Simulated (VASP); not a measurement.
# BaAlGeH (P3m1) in VASP: single point with PBEsol

Aim: the single point of BaAlGeH with PBEsol.

Everything below comes from runs of VASP 6.6.1. Logs are shortened: lines on timing, memory, paths and dates and some standing lists are left out, and cuts for length are marked.

## (1) The cell of the first run

Symmetry: P3m1, No. 156, trigonal system. Conventional cell: a = 4.345 Å, b = 4.345 Å, c = 5.216 Å, α = 90.00°, β = 90.00°, γ = 120.00°. Within 3.5 Å of Ba (site symmetry 3m) lie 3 H at 2.60 Å and 3 Ge at 3.45 Å and 3 Al at 3.47 Å. Al (site symmetry 3m) has 1 H at 1.73 Å within 2.3 Å. Ge (site symmetry 3m) has 3 Al at 2.55 Å and 3 H at 3.31 Å and 3 Ba at 3.45 Å within 3.5 Å. H (site symmetry 3m) has 1 Al at 1.73 Å within 2.3 Å.

## (2) Single point, PBEsol

Input file INCAR:

```
ALGO = Normal
EDIFF = 1E-6
ENCUT = 500
GGA = PS
GGA_COMPAT = False
ISIF = 2
ISMEAR = 1
LASPH = True
LCHARG = True
LELF = True
LREAL = False
LVHAR = True
LWAVE = False
NBANDS = 22
NELM = 120
PREC = Accurate
SIGMA = 0.1
```

Input file KPOINTS:

```
k-points
0
Gamma
  7 7 5
```

Input file POSCAR:

```
BaAlGeH
1.0
    4.3448400000      0.0000000000      0.0000000000
   -2.1724200000      3.7627418200      0.0000000000
    0.0000000000      0.0000000000      5.2160600000
Ba Al Ge H
1 1 1 1
Direct
    0.0000000000      0.0000000000      0.0000000000
    0.6666666667      0.3333333333      0.5395000000
    0.3333333333      0.6666666667      0.4551000000
    0.6666666667      0.3333333333      0.8703000000
```

Potentials or basis: VASP PAW PBE potentials, release 64 (Ba_sv, Al, Ge_d, H).

The run is started by

```
cat potpaw_PBE.64/Ba_sv/POTCAR potpaw_PBE.64/Al/POTCAR potpaw_PBE.64/Ge_d/POTCAR potpaw_PBE.64/H/POTCAR > POTCAR
mpirun -np 1 vasp_std > vasp.out
```

OUTCAR:

```text
EDIFF = 1E-6
   ENCUT = 500
   GGA = PS
   ISIF = 2
   ISMEAR = 1
   LASPH = True
   LREAL = False
   NELM = 120
   PREC = Accurate

 ion  position               nearest neighbor table
   1  0.000  0.000  0.000-   4 2.60   4 2.60   4 2.60   3 3.45   3 3.45   3 3.45   2 3.47   2 3.47
                             2 3.47   2 3.77   2 3.77   2 3.77   3 3.79   3 3.79   3 3.79
   2  0.667  0.333  0.539-   4 1.73   3 2.55   3 2.55   3 2.55   1 3.47   1 3.47   1 3.47   1 3.77
                             1 3.77   1 3.77
   3  0.333  0.667  0.455-   2 2.55   2 2.55   2 2.55   1 3.45   1 3.45   1 3.45   1 3.79   1 3.79
                             1 3.79
   4  0.667  0.333  0.870-   2 1.73   1 2.60   1 2.60   1 2.60

  LATTYP: Found a hexagonal cell.
 ALAT       =     4.3448400000
 C/A-ratio  =     1.2005183160

  Lattice vectors:

 A1 = (   4.3448400000,   0.0000000000,   0.0000000000)
 A2 = (  -2.1724200000,   3.7627418200,   0.0000000000)
 A3 = (   0.0000000000,   0.0000000000,   5.2160600000)

Analysis of symmetry for initial positions (statically):
=====================================================================
 Subroutine PRICEL returns:
 Original cell was already a primitive cell.

 Routine SETGRP: Setting up the symmetry group for a
 hexagonal supercell.

 Subroutine GETGRP returns: Found  6 space group operations
 (whereof  6 operations were pure point group operations)
 out of a pool of 24 trial point group operations.

The static configuration has the point symmetry C_3v.

Analysis of symmetry for dynamics (positions and initial velocities):
=====================================================================
 Subroutine PRICEL returns:
 Original cell was already a primitive cell.

 Routine SETGRP: Setting up the symmetry group for a
 hexagonal supercell.

 Subroutine GETGRP returns: Found  6 space group operations
 (whereof  6 operations were pure point group operations)
 out of a pool of 24 trial point group operations.

The dynamic configuration has the point symmetry C_3v.

 Subroutine INISYM returns: Found  6 space group operations
 (whereof  6 operations are pure point group operations),
 and found     1 'primitive' translations

----------------------------------------------------------------------------------------

                                     Primitive cell

  volume of cell :      85.2748

  direct lattice vectors                    reciprocal lattice vectors
     4.344840000  0.000000000  0.000000000     0.230158073  0.132881825  0.000000000
    -2.172420000  3.762741820  0.000000000     0.000000000  0.265763650  0.000000000
     0.000000000  0.000000000  5.216060000     0.000000000  0.000000000  0.191715586

  length of vectors
     4.344840000  4.344840004  5.216060000     0.265763650  0.265763650  0.191715586

  position of ions in fractional coordinates (direct lattice)
     0.000000000  0.000000000  0.000000000
     0.666666667  0.333333333  0.539500000
     0.333333333  0.666666667  0.455100000
     0.666666667  0.333333333  0.870300000

  ion indices of the primitive-cell ions
   primitive index   ion index
                 1           1
                 2           2
                 3           3
                 4           4

----------------------------------------------------------------------------------------

 KPOINTS: k-points

Automatic generation of k-mesh.
 Grid dimensions read from file:
 generate k-points for:    7    7    5

 Generating k-lattice:

  Cartesian coordinates                     Fractional coordinates (reciprocal lattice)
     0.032879725  0.018983118  0.000000000     0.142857143  0.000000000  0.000000000
     0.000000000  0.037966236  0.000000000     0.000000000  0.142857143  0.000000000
     0.000000000  0.000000000  0.038343117     0.000000000  0.000000000  0.200000000

  Length of vectors
     0.037966236  0.037966236  0.038343117

  Shift w.r.t. Gamma in fractional coordinates (k-lattice)
     0.000000000  0.000000000  0.000000000

 Subroutine IBZKPT returns following result:
 ===========================================

 Found     32 irreducible k-points:

 Following reciprocal coordinates:
            Coordinates               Weight
  0.000000  0.000000  0.000000      1.000000
  0.142857  0.000000  0.000000      6.000000
  0.285714  0.000000  0.000000      6.000000
  0.428571  0.000000  0.000000      6.000000
  0.142857  0.142857  0.000000      6.000000
  0.285714  0.142857  0.000000     12.000000
[... 16 lines left out ...]
  0.000000  0.142857  0.400000      6.000000
  0.285714  0.000000  0.400000      6.000000
 [... further k-points ...]
   k-points           NKPTS =     32   k-points in BZ     NKDIM =     32   number of bands    NBANDS=     22
   number of dos      NEDOS =    301   number of ions     NIONS =      4
   total plane-waves  NPLWV =  40960
   dimension x,y,z NGX =    32 NGY =   32 NGZ =   40
   dimension x,y,z NGXF=    64 NGYF=   64 NGZF=   80
   ions per type =               1   1   1   1
   NGX,Y,Z   is equivalent  to a cutoff of  12.24, 12.24, 12.75 a.u.
   NGXF,Y,Z  is equivalent  to a cutoff of  24.49, 24.49, 25.50 a.u.
 SYSTEM =  unknown system
   PREC   = accura    normal or accurate (medium, high low for compatibility)
   ISTART =      0    job   : 0-new  1-cont  2-samecut
   ICHARG =      2    charge: 1-file 2-atom 10-const
   ISPIN  =      1    spin polarized calculation?
   LNONCOLLINEAR =      F non collinear calculations
   LSORBIT =      F    spin-orbit coupling
   LASPH  =      T    aspherical Exc in radial PAW
   ENCUT  =  500.0 eV  36.75 Ry    6.06 a.u.   7.92  7.92  9.51*2*pi/ulx,y,z
   NELM   =    120;   NELMIN=  2; NELMDL= -5     # of ELM steps
   EDIFF  = 0.1E-05   stopping-criterion for ELM
   LREAL  =      F    real-space projection
   EDIFFG = 0.1E-04   stopping-criterion for IOM
   NSW    =      0    number of steps for IOM
   IBRION =     -1    ionic relax: 0-MD 1-quasi-New 2-CG
   NFREE  =      0    steps in history (QN), initial steepest desc. (CG)
   ISIF   =      2    stress and relaxation
   ISYM   =      2    0-nonsym 1-usesym 2-fastsym
   POTIM  = 0.5000    time-step for ionic-motion
   TEBEG  =    0.0;   TEEND  =   0.0 temperature during run
   PSTRESS=    0.0 pullay stress
   NELECT =      28.0000    total number of electrons
   NUPDOWN=      -1.0000    fix difference up-down
   EMIN   =  10.00;   EMAX   =-10.00  energy-range for DOS
   EFERMI =   0.00;   METHOD = LEGACY
   ISMEAR =     1;   SIGMA  =   0.10  broadening in eV -4-tet -1-fermi 0-gaus
   EFERMI_NEDOS =   21; number of points for ismear=-14 and -15
   IALGO  =     38    algorithm
   IMIX   =      4    mixing-type and parameters
     AMIX     =   0.40;   BMIX     =  1.00
     AMIX_MAG =   1.60;   BMIX_MAG =  1.00
  volume/ion in A,a.u.               =      21.32       143.87
  Fermi-wavevector in a.u.,A,eV,Ry     =   1.129416  2.134287 17.355324  1.275580
  Thomas-Fermi vector in A             =   2.266109
   LORBIT       =      0    0 simple, 1 ext, 2 COOP (PROOUT), +10 PAW based schemes
   GGA     = PS    functional components
   LHFCALC =     F    Hartree Fock is set to
   AEXX    =    0.0000 exact exchange contribution
   IVDW    =     0    specifies the selected vdW correction
   LEPSILON=     F    determine dielectric tensor
   LRPA    =     F    only Hartree local field effects (RPA)
 non-spin polarized calculation
 Methfessel and Paxton  Order N= 1 SIGMA  =   0.10
  energy-cutoff  :      500.00
  volume of cell :       85.27
 maximum number of plane-waves:      2184
   NGX = 15   NGY = 15   NGZ = 19

 number of electron      28.0000001 magnetization

 Free energy of the ion-electron system (eV)
  ---------------------------------------------------
  ext. energy  EPLUGINS =         0.00000000
  ---------------------------------------------------
  free energy    TOTEN  =       -16.62764737 eV

  energy without entropy =      -16.62782401  energy(sigma->0) =      -16.62770625

 E-fermi :   3.5207     XC(G=0):  -9.5480

 val. band max:        3.4406722216   @ k =   0.0000   0.0000   0.4000
 cond. band min:       4.2621543809   @ k =   0.4286   0.0000   0.2000
 fundamental gap:      0.8214821593
 Fermi energy:         3.5207254780

 k-point     1 :       0.0000    0.0000    0.0000
  band No.  band energies     occupation
      1     -23.7473      2.00000
      2     -19.7530      2.00000
      3     -19.7530      2.00000
      4     -19.7154      2.00000
      5     -19.7154      2.00000
      6     -19.7136      2.00000
[... 14 lines left out ...]
     21       7.9251      0.00000
     22       8.0000      0.00000

 k-point     2 :       0.1429    0.0000    0.0000
  band No.  band energies     occupation
      1     -23.7384      2.00000
      2     -19.7530      2.00000
      3     -19.7524      2.00000
      4     -19.7157      2.00000
      5     -19.7155      2.00000
      6     -19.7132      2.00000
[... 14 lines left out ...]
     21       8.5650      0.00000
     22       8.6853      0.00000

 k-point     3 :       0.2857    0.0000    0.0000
  band No.  band energies     occupation
      1     -23.7181      2.00000
      2     -19.7531      2.00000
      3     -19.7511      2.00000
      4     -19.7162      2.00000
      5     -19.7156      2.00000
      6     -19.7124      2.00000
[... 14 lines left out ...]
     21       9.8065      0.00000
     22      10.3660      0.00000
[... 476 lines left out ...]
 k-point    23 :       0.0000    0.1429    0.4000
  band No.  band energies     occupation
      1     -23.7356      2.00000
      2     -19.7530      2.00000
      3     -19.7524      2.00000
      4     -19.7156      2.00000
      5     -19.7156      2.00000
      6     -19.7130      2.00000
[... 14 lines left out ...]
     21       9.9311      0.00000
     22      10.8532      0.00000

 k-point    24 :       0.2857    0.0000    0.4000
  band No.  band energies     occupation
      1     -23.7157      2.00000
      2     -19.7532      2.00000
      3     -19.7511      2.00000
      4     -19.7158      2.00000
      5     -19.7157      2.00000
      6     -19.7122      2.00000
[... 14 lines left out ...]
     21       9.9877      0.00000
     22      10.5906      0.00000

 [... further k-points ...]

------------------------ aborting loop because EDIFF is reached ----------------------------------------

  FORCE on cell =-STRESS in cart. coord.  units (eV):
  Direction    XX          YY          ZZ          XY          YZ          ZX
  --------------------------------------------------------------------------------------
  -------------------------------------------------------------------------------------
  Total       -0.3840161     -0.3840161     -0.5027004      0.0000000      0.0000000      0.0000000
  in kB       -7.2150475     -7.2150475     -9.4449366      0.0000000      0.0000000      0.0000000
  external PRESSURE =      -7.9583439 kB  Pullay stress =       0.0000000 kB

 VOLUME and BASIS-vectors are now :
 -----------------------------------------------------------------------------
  energy-cutoff  :      500.00
  volume of cell :       85.27
      direct lattice vectors                 reciprocal lattice vectors
     4.344840000  0.000000000  0.000000000     0.230158073  0.132881825  0.000000000
    -2.172420000  3.762741820  0.000000000     0.000000000  0.265763650  0.000000000
     0.000000000  0.000000000  5.216060000     0.000000000  0.000000000  0.191715586

 POSITION                                       TOTAL-FORCE (eV/Angst)
 -----------------------------------------------------------------------------------
      0.00000      0.00000      0.00000        -0.000000      0.000000      0.007958
      2.17242      1.25425      2.81406        -0.000000     -0.000000     -0.111451
     -0.00000      2.50849      2.37383         0.000000     -0.000000     -0.025657
      2.17242      1.25425      4.53954         0.000000     -0.000000      0.129151
 -----------------------------------------------------------------------------------
    total drift:                                0.000002     -0.000002     -0.000381

  FREE ENERGIE OF THE ION-ELECTRON SYSTEM (eV)
  ---------------------------------------------------
  free  energy   TOTEN  =       -16.6276473750 eV

  energy  without entropy=      -16.6278240054  energy(sigma->0) =      -16.62770625
```

Wall time 20 s (1 thread of Intel Xeon 6975P-C (Granite Rapids), shared host); peak memory 0.23 GiB.

Results:

```
Free energy            : -16.6276 eV
Pressure               : -0.8 GPa
Largest force          : 0.129 eV/Å
Band gap on the k mesh : 0.82 eV (least direct gap 1.20 eV)
```

Forces in eV/Å, atoms in the order of the input:
```
Ba   0.000  0.000  0.008
Al   0.000  0.000 -0.111
Ge   0.000  0.000 -0.026
H    0.000  0.000  0.129
```

Stress tensor (GPa, compression positive):
```
-0.72  0.00  0.00
 0.00 -0.72  0.00
 0.00  0.00 -0.94
```

Levels at points of the mesh, in eV from the valence-band top:
```tsv
k point	band 11	band 12	band 13	band 14	band 15	band 16	band 17	band 18
(0.00, 0.00, 0.00)	-4.17	-0.69	-0.34	-0.34	1.23	3.40	3.40	4.43
```

Caveat: the PAW data sets were made with another functional, which shifts forces and pressure a little; spin-orbit coupling is left out, which moves the levels of the heavy elements; an odd mesh through Γ misses points on the zone boundary, where band edges can lie.
